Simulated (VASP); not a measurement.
# MgO (Periclase) (Fm-3m) in VASP: a series of runs

One crystal, MgO (Periclase), is run at these levels: PBEsol, r2SCAN; tasks: single point.

Everything below comes from runs of VASP 6.6.1. Logs are shortened: lines on timing, memory, paths and dates and some standing lists are left out, and cuts for length are marked.

**What was measured.**

“Electronic structure of alkaline earth and post-transition metal oxides”, 2009, arxiv:0908.1581 quotes, for a bulk crystal of MgO: band gap 7.83 eV.

How close the calculation comes is told below.

**1. The structure**

It takes space group Fm-3m (No. 225, cubic). Conventional cell: a = 4.217 Å, b = 4.217 Å, c = 4.217 Å, α = 90.00°, β = 90.00°, γ = 90.00°. Mg (site symmetry m-3m) is surrounded by 6 O at 2.11 Å. O (site symmetry m-3m) is surrounded by 6 Mg at 2.11 Å.

**2. Single point, PBEsol**

Input file INCAR:

```
SYSTEM = MgO
PREC = Accurate ; ENCUT = 520
EDIFF = 1E-7 ; ISMEAR = 0
SIGMA = 0.01 ; LREAL = .False.
LASPH = .True. ; NELM = 60
ALGO = Normal ; ISIF = 2
LWAVE = .False. ; LCHARG = .False.
GGA = PS ; NBANDS = 11
LUSENCCL = .False.
```

Input file KPOINTS:

```
regular mesh
0
Gamma
  8 8 8
  0 0 0
```

Input file POSCAR:

```
MgO
1.0
    0.0000000000      2.1085000000      2.1085000000
    2.1085000000      0.0000000000      2.1085000000
    2.1085000000      2.1085000000      0.0000000000
Mg O
1 1
Direct
    0.0000000000      0.0000000000      0.0000000000
    0.5000000000      0.5000000000      0.5000000000
```

Potentials or basis: VASP PAW PBE potentials, release 64 (Mg, O).

The run is started by

```console
cat potpaw_PBE.64/Mg/POTCAR potpaw_PBE.64/O/POTCAR > POTCAR
mpirun -np 1 vasp_std > vasp.out
```

OUTCAR:

```text
SYSTEM = MgO
   PREC = Accurate
   ENCUT = 520
   EDIFF = 1E-7
   ISMEAR = 0
   LREAL = .False.
   LASPH = .True.
   NELM = 60
   ISIF = 2
   GGA = PS

 ion  position               nearest neighbor table
   1  0.000  0.000  0.000-   2 2.11   2 2.11   2 2.11   2 2.11   2 2.11   2 2.11
   2  0.500  0.500  0.500-   1 2.11   1 2.11   1 2.11   1 2.11   1 2.11   1 2.11

  LATTYP: Found a face centered cubic cell.
 ALAT       =     4.2170000000

  Lattice vectors:

 A1 = (   0.0000000000,   2.1085000000,   2.1085000000)
 A2 = (   2.1085000000,   0.0000000000,   2.1085000000)
 A3 = (   2.1085000000,   2.1085000000,   0.0000000000)

Analysis of symmetry for initial positions (statically):
=====================================================================
 Subroutine PRICEL returns:
 Original cell was already a primitive cell.

 Routine SETGRP: Setting up the symmetry group for a
 face centered cubic supercell.

 Subroutine GETGRP returns: Found 48 space group operations
 (whereof 48 operations were pure point group operations)
 out of a pool of 48 trial point group operations.

The static configuration has the point symmetry O_h .

Analysis of symmetry for dynamics (positions and initial velocities):
=====================================================================
 Subroutine PRICEL returns:
 Original cell was already a primitive cell.

 Routine SETGRP: Setting up the symmetry group for a
 face centered cubic supercell.

 Subroutine GETGRP returns: Found 48 space group operations
 (whereof 48 operations were pure point group operations)
 out of a pool of 48 trial point group operations.

The dynamic configuration has the point symmetry O_h .

 Subroutine INISYM returns: Found 48 space group operations
 (whereof 48 operations are pure point group operations),
 and found     1 'primitive' translations

----------------------------------------------------------------------------------------

                                     Primitive cell

  volume of cell :      18.7478

  direct lattice vectors                    reciprocal lattice vectors
     0.000000000  2.108500000  2.108500000    -0.237135404  0.237135404  0.237135404
     2.108500000  0.000000000  2.108500000     0.237135404 -0.237135404  0.237135404
     2.108500000  2.108500000  0.000000000     0.237135404  0.237135404 -0.237135404

  length of vectors
     2.981869296  2.981869296  2.981869296     0.410730569  0.410730569  0.410730569

  position of ions in fractional coordinates (direct lattice)
     0.000000000  0.000000000  0.000000000
     0.500000000  0.500000000  0.500000000

  ion indices of the primitive-cell ions
   primitive index   ion index
                 1           1
                 2           2

----------------------------------------------------------------------------------------

 KPOINTS: regular mesh

Automatic generation of k-mesh.
 Grid dimensions read from file:
 generate k-points for:    8    8    8

 Generating k-lattice:

  Cartesian coordinates                     Fractional coordinates (reciprocal lattice)
    -0.029641926  0.029641926  0.029641926     0.125000000  0.000000000  0.000000000
     0.029641926 -0.029641926  0.029641926     0.000000000  0.125000000  0.000000000
     0.029641926  0.029641926 -0.029641926     0.000000000  0.000000000  0.125000000

  Length of vectors
     0.051341321  0.051341321  0.051341321

  Shift w.r.t. Gamma in fractional coordinates (k-lattice)
     0.000000000  0.000000000  0.000000000

 Subroutine IBZKPT returns following result:
 ===========================================

 Found     29 irreducible k-points:

 Following reciprocal coordinates:
            Coordinates               Weight
  0.000000  0.000000  0.000000      1.000000
  0.125000  0.000000  0.000000      8.000000
  0.250000  0.000000  0.000000      8.000000
  0.375000  0.000000  0.000000      8.000000
  0.500000  0.000000  0.000000      4.000000
  0.125000  0.125000  0.000000      6.000000
[... 16 lines left out ...]
  0.500000  0.250000  0.125000     48.000000
 -0.375000  0.250000  0.125000     24.000000
 [... further k-points ...]
   k-points           NKPTS =     29   k-points in BZ     NKDIM =     29   number of bands    NBANDS=     11
   number of dos      NEDOS =    301   number of ions     NIONS =      2
   total plane-waves  NPLWV =  13824
   dimension x,y,z NGX =    24 NGY =   24 NGZ =   24
   dimension x,y,z NGXF=    48 NGYF=   48 NGZF=   48
   ions per type =               1   1
   NGX,Y,Z   is equivalent  to a cutoff of  13.38, 13.38, 13.38 a.u.
   NGXF,Y,Z  is equivalent  to a cutoff of  26.76, 26.76, 26.76 a.u.
 SYSTEM =  MgO
   PREC   = accura    normal or accurate (medium, high low for compatibility)
   ISTART =      0    job   : 0-new  1-cont  2-samecut
   ICHARG =      2    charge: 1-file 2-atom 10-const
   ISPIN  =      1    spin polarized calculation?
   LNONCOLLINEAR =      F non collinear calculations
   LSORBIT =      F    spin-orbit coupling
   LASPH  =      T    aspherical Exc in radial PAW
   ENCUT  =  520.0 eV  38.22 Ry    6.18 a.u.   5.54  5.54  5.54*2*pi/ulx,y,z
   NELM   =     60;   NELMIN=  2; NELMDL= -5     # of ELM steps
   EDIFF  = 0.1E-06   stopping-criterion for ELM
   LREAL  =      F    real-space projection
   EDIFFG = 0.1E-05   stopping-criterion for IOM
   NSW    =      0    number of steps for IOM
   IBRION =     -1    ionic relax: 0-MD 1-quasi-New 2-CG
   NFREE  =      0    steps in history (QN), initial steepest desc. (CG)
   ISIF   =      2    stress and relaxation
   ISYM   =      2    0-nonsym 1-usesym 2-fastsym
   POTIM  = 0.5000    time-step for ionic-motion
   TEBEG  =    0.0;   TEEND  =   0.0 temperature during run
   PSTRESS=    0.0 pullay stress
   NELECT =       8.0000    total number of electrons
   NUPDOWN=      -1.0000    fix difference up-down
   EMIN   =  10.00;   EMAX   =-10.00  energy-range for DOS
   EFERMI =   0.00;   METHOD = LEGACY
   ISMEAR =     0;   SIGMA  =   0.01  broadening in eV -4-tet -1-fermi 0-gaus
   EFERMI_NEDOS =   21; number of points for ismear=-14 and -15
   IALGO  =     38    algorithm
   IMIX   =      4    mixing-type and parameters
     AMIX     =   0.40;   BMIX     =  1.00
     AMIX_MAG =   1.60;   BMIX_MAG =  1.00
  volume/ion in A,a.u.               =       9.37        63.26
  Fermi-wavevector in a.u.,A,eV,Ry     =   1.232503  2.329092 20.668107  1.519063
  Thomas-Fermi vector in A             =   2.367270
   LORBIT       =      0    0 simple, 1 ext, 2 COOP (PROOUT), +10 PAW based schemes
   GGA     = PS    functional components
   LHFCALC =     F    Hartree Fock is set to
   AEXX    =    0.0000 exact exchange contribution
   IVDW    =     0    specifies the selected vdW correction
   LEPSILON=     F    determine dielectric tensor
   LRPA    =     F    only Hartree local field effects (RPA)
 non-spin polarized calculation
 Gauss-broadening in eV      SIGMA  =   0.01
  energy-cutoff  :      520.00
  volume of cell :       18.75
 maximum number of plane-waves:       531
 NGX is ok and might be reduce to    24
   NGX = 11   NGY = 11   NGZ = 11

 number of electron       8.0000005 magnetization

 Free energy of the ion-electron system (eV)
  ---------------------------------------------------
  ext. energy  EPLUGINS =         0.00000000
  ---------------------------------------------------
  free energy    TOTEN  =       -12.51231131 eV

  energy without entropy =      -12.51231131  energy(sigma->0) =      -12.51231131

 E-fermi :   3.1097     XC(G=0): -11.2934

 val. band max:        3.0409242151   @ k =   0.0000   0.0000   0.0000
 cond. band min:       7.6414015350   @ k =   0.0000   0.0000   0.0000
 fundamental gap:      4.6004773200
 Fermi energy:         3.1096678677

 k-point     1 :       0.0000    0.0000    0.0000
  band No.  band energies     occupation
      1     -14.1467      2.00000
      2       3.0409      2.00000
      3       3.0409      2.00000
      4       3.0409      2.00000
      5       7.6414      0.00000
      6      18.6534      0.00000
      7      18.6534      0.00000
      8      18.6534      0.00000
      9      22.4868      0.00000
     10      24.3662      0.00000
     11      24.3662      0.00000

 k-point     2 :       0.1250    0.0000    0.0000
  band No.  band energies     occupation
      1     -13.9812      2.00000
      2       2.0717      2.00000
      3       2.9368      2.00000
      4       2.9368      2.00000
      5       8.5628      0.00000
      6      16.9629      0.00000
      7      19.0127      0.00000
      8      19.0127      0.00000
      9      23.3966      0.00000
     10      23.3966      0.00000
     11      24.6750      0.00000

 k-point     3 :       0.2500    0.0000    0.0000
  band No.  band energies     occupation
      1     -13.5507      2.00000
      2       0.3515      2.00000
      3       2.6969      2.00000
      4       2.6969      2.00000
      5       9.9977      0.00000
      6      15.4319      0.00000
      7      19.5132      0.00000
      8      19.5132      0.00000
      9      22.9971      0.00000
     10      22.9971      0.00000
     11      24.8456      0.00000

 k-point     4 :       0.3750    0.0000    0.0000
  band No.  band energies     occupation
      1     -13.0641      2.00000
      2      -1.0686      2.00000
      3       2.4715      2.00000
      4       2.4715      2.00000
      5      10.6809      0.00000
      6      15.2655      0.00000
      7      19.3484      0.00000
      8      19.3484      0.00000
      9      24.0646      0.00000
     10      24.2927      0.00000
     11      24.2927      0.00000
[... 239 lines left out ...]
 k-point    22 :       0.3750    0.2500    0.1250
  band No.  band energies     occupation
      1     -13.2419      2.00000
      2      -0.0081      2.00000
      3       1.8739      2.00000
      4       2.4196      2.00000
      5      11.4076      0.00000
      6      14.3347      0.00000
      7      17.9641      0.00000
      8      20.4125      0.00000
      9      20.9652      0.00000
     10      25.2973      0.00000
     11      28.6640      0.00000

 k-point    23 :       0.5000    0.2500    0.1250
  band No.  band energies     occupation
      1     -12.8584      2.00000
      2      -0.7057      2.00000
      3       1.2907      2.00000
      4       2.1649      2.00000
      5      12.3852      0.00000
      6      14.5254      0.00000
      7      16.8115      0.00000
      8      20.0137      0.00000
      9      22.5345      0.00000
     10      25.2530      0.00000
     11      28.8714      0.00000

 k-point    24 :      -0.3750    0.2500    0.1250
  band No.  band energies     occupation
      1     -12.6875      2.00000
      2      -1.0033      2.00000
      3       1.0807      2.00000
      4       2.0444      2.00000
      5      12.5468      0.00000
      6      15.0876      0.00000
      7      16.3822      0.00000
      8      19.7687      0.00000
      9      23.3753      0.00000
     10      24.9206      0.00000
     11      29.0067      0.00000

 [... further k-points ...]
[... 5 lines left out ...]
  --------------------------------------------------------------------------------------
  -------------------------------------------------------------------------------------
  Total       -0.0963563     -0.0963563     -0.0963563     -0.0000000     -0.0000000     -0.0000000
  in kB       -8.2345524     -8.2345524     -8.2345524     -0.0000000     -0.0000000     -0.0000000
  external PRESSURE =      -8.2345524 kB  Pullay stress =       0.0000000 kB

 VOLUME and BASIS-vectors are now :
 -----------------------------------------------------------------------------
  energy-cutoff  :      520.00
  volume of cell :       18.75
      direct lattice vectors                 reciprocal lattice vectors
     0.000000000  2.108500000  2.108500000    -0.237135404  0.237135404  0.237135404
     2.108500000  0.000000000  2.108500000     0.237135404 -0.237135404  0.237135404
     2.108500000  2.108500000  0.000000000     0.237135404  0.237135404 -0.237135404

 POSITION                                       TOTAL-FORCE (eV/Angst)
 -----------------------------------------------------------------------------------
      0.00000      0.00000      0.00000         0.000000      0.000000      0.000000
      2.10850      2.10850      2.10850         0.000000     -0.000000     -0.000000
 -----------------------------------------------------------------------------------
    total drift:                               -0.000000     -0.000000      0.000000

  FREE ENERGIE OF THE ION-ELECTRON SYSTEM (eV)
  ---------------------------------------------------
  free  energy   TOTEN  =       -12.5123113146 eV

  energy  without entropy=      -12.5123113146  energy(sigma->0) =      -12.51231131
```

It took 35 s on 1 × NVIDIA H100 80GB with 1 thread of AMD EPYC 7R13 (Zen 3), shared host; peak memory 1.2 GiB.

Results:

```
Free energy            : -12.5123 eV
Pressure               : -0.8 GPa
Band gap on the k mesh : 4.60 eV, direct
```

Caveat: the PAW data sets were made with another functional, which shifts forces and pressure a little.

**3. Single point, r2SCAN**

POSCAR is that of step 2.

Input file INCAR.step1:

```
SYSTEM = MgO
PREC = Accurate ; ENCUT = 520
ISMEAR = 0 ; SIGMA = 0.01
LREAL = .False. ; LASPH = .True.
NELM = 60 ; NBANDS = 11
GGA = PE ; ALGO = Normal
EDIFF = 1E-4 ; LWAVE = .True.
LCHARG = .False. ; LUSENCCL = .False.
```

Input file INCAR.step2:

```
SYSTEM = MgO
PREC = Accurate ; ENCUT = 520
EDIFF = 1E-6 ; ISMEAR = 0
SIGMA = 0.01 ; LREAL = .False.
LASPH = .True. ; NELM = 60
ALGO = Normal ; ISIF = 2
LWAVE = .False. ; LCHARG = .False.
METAGGA = R2SCAN ; LMIXTAU = .True.
NBANDS = 11 ; ISTART = 1
LUSENCCL = .False.
```

Input file KPOINTS:

```
Automatic mesh
0
Gamma
  8 8 8
  0 0 0
```

Potentials or basis: VASP PAW PBE potentials, release 64 (Mg, O).

The run is started by

```console
cat potpaw_PBE.64/Mg/POTCAR potpaw_PBE.64/O/POTCAR > POTCAR
cp INCAR.step1 INCAR
mpirun -np 1 vasp_std > vasp.out
cp INCAR.step2 INCAR
mpirun -np 1 vasp_std > vasp.out
```

Wall time 57 s (1 × NVIDIA H100 80GB with 1 thread of AMD EPYC 7R13 (Zen 3), shared host); peak memory 1.2 GiB.

The run converged. Its results:

```
Free energy            : -16.1594 eV
Pressure               : -2.6 GPa
Band gap on the k mesh : 5.57 eV, direct
```

Levels at points of the mesh, in eV from the valence-band top:
| k point | band 1 | band 2 | band 3 | band 4 | band 5 | band 6 | band 7 | band 8 |
| --- | --- | --- | --- | --- | --- | --- | --- | --- |
| (0.00, 0.00, 0.00) | -18.18 | 0.00 | 0.00 | 0.00 | 5.57 | 16.81 | 16.81 | 16.81 |
| (0.50, 0.00, 0.00) | -16.94 | -4.59 | -0.67 | -0.67 | 8.78 | 13.76 | 17.38 | 17.38 |
| (0.50, 0.50, 0.00) | -16.69 | -4.09 | -1.37 | -1.37 | 10.03 | 11.02 | 14.25 | 20.31 |

Caveat: the PAW data sets were made with another functional, which shifts forces and pressure a little.

**4. How close it comes**

Step 2. Against the measured gap of MgO, 7.83 eV (quoted in “Electronic structure of alkaline earth and post-transition metal oxides”, 2009, arxiv:0908.1581), the calculated 4.60 eV is off by -3.23 eV. The value is that of PBEsol, without temperature or zero-point motion. Semilocal functionals fall short of measured gaps as a rule.

Step 3. Measured gap of MgO: 7.83 eV (quoted in “Electronic structure of alkaline earth and post-transition metal oxides”, 2009, arxiv:0908.1581). This calculation gives 5.57 eV (-2.26 eV). The value is that of r2SCAN, without temperature or zero-point motion.
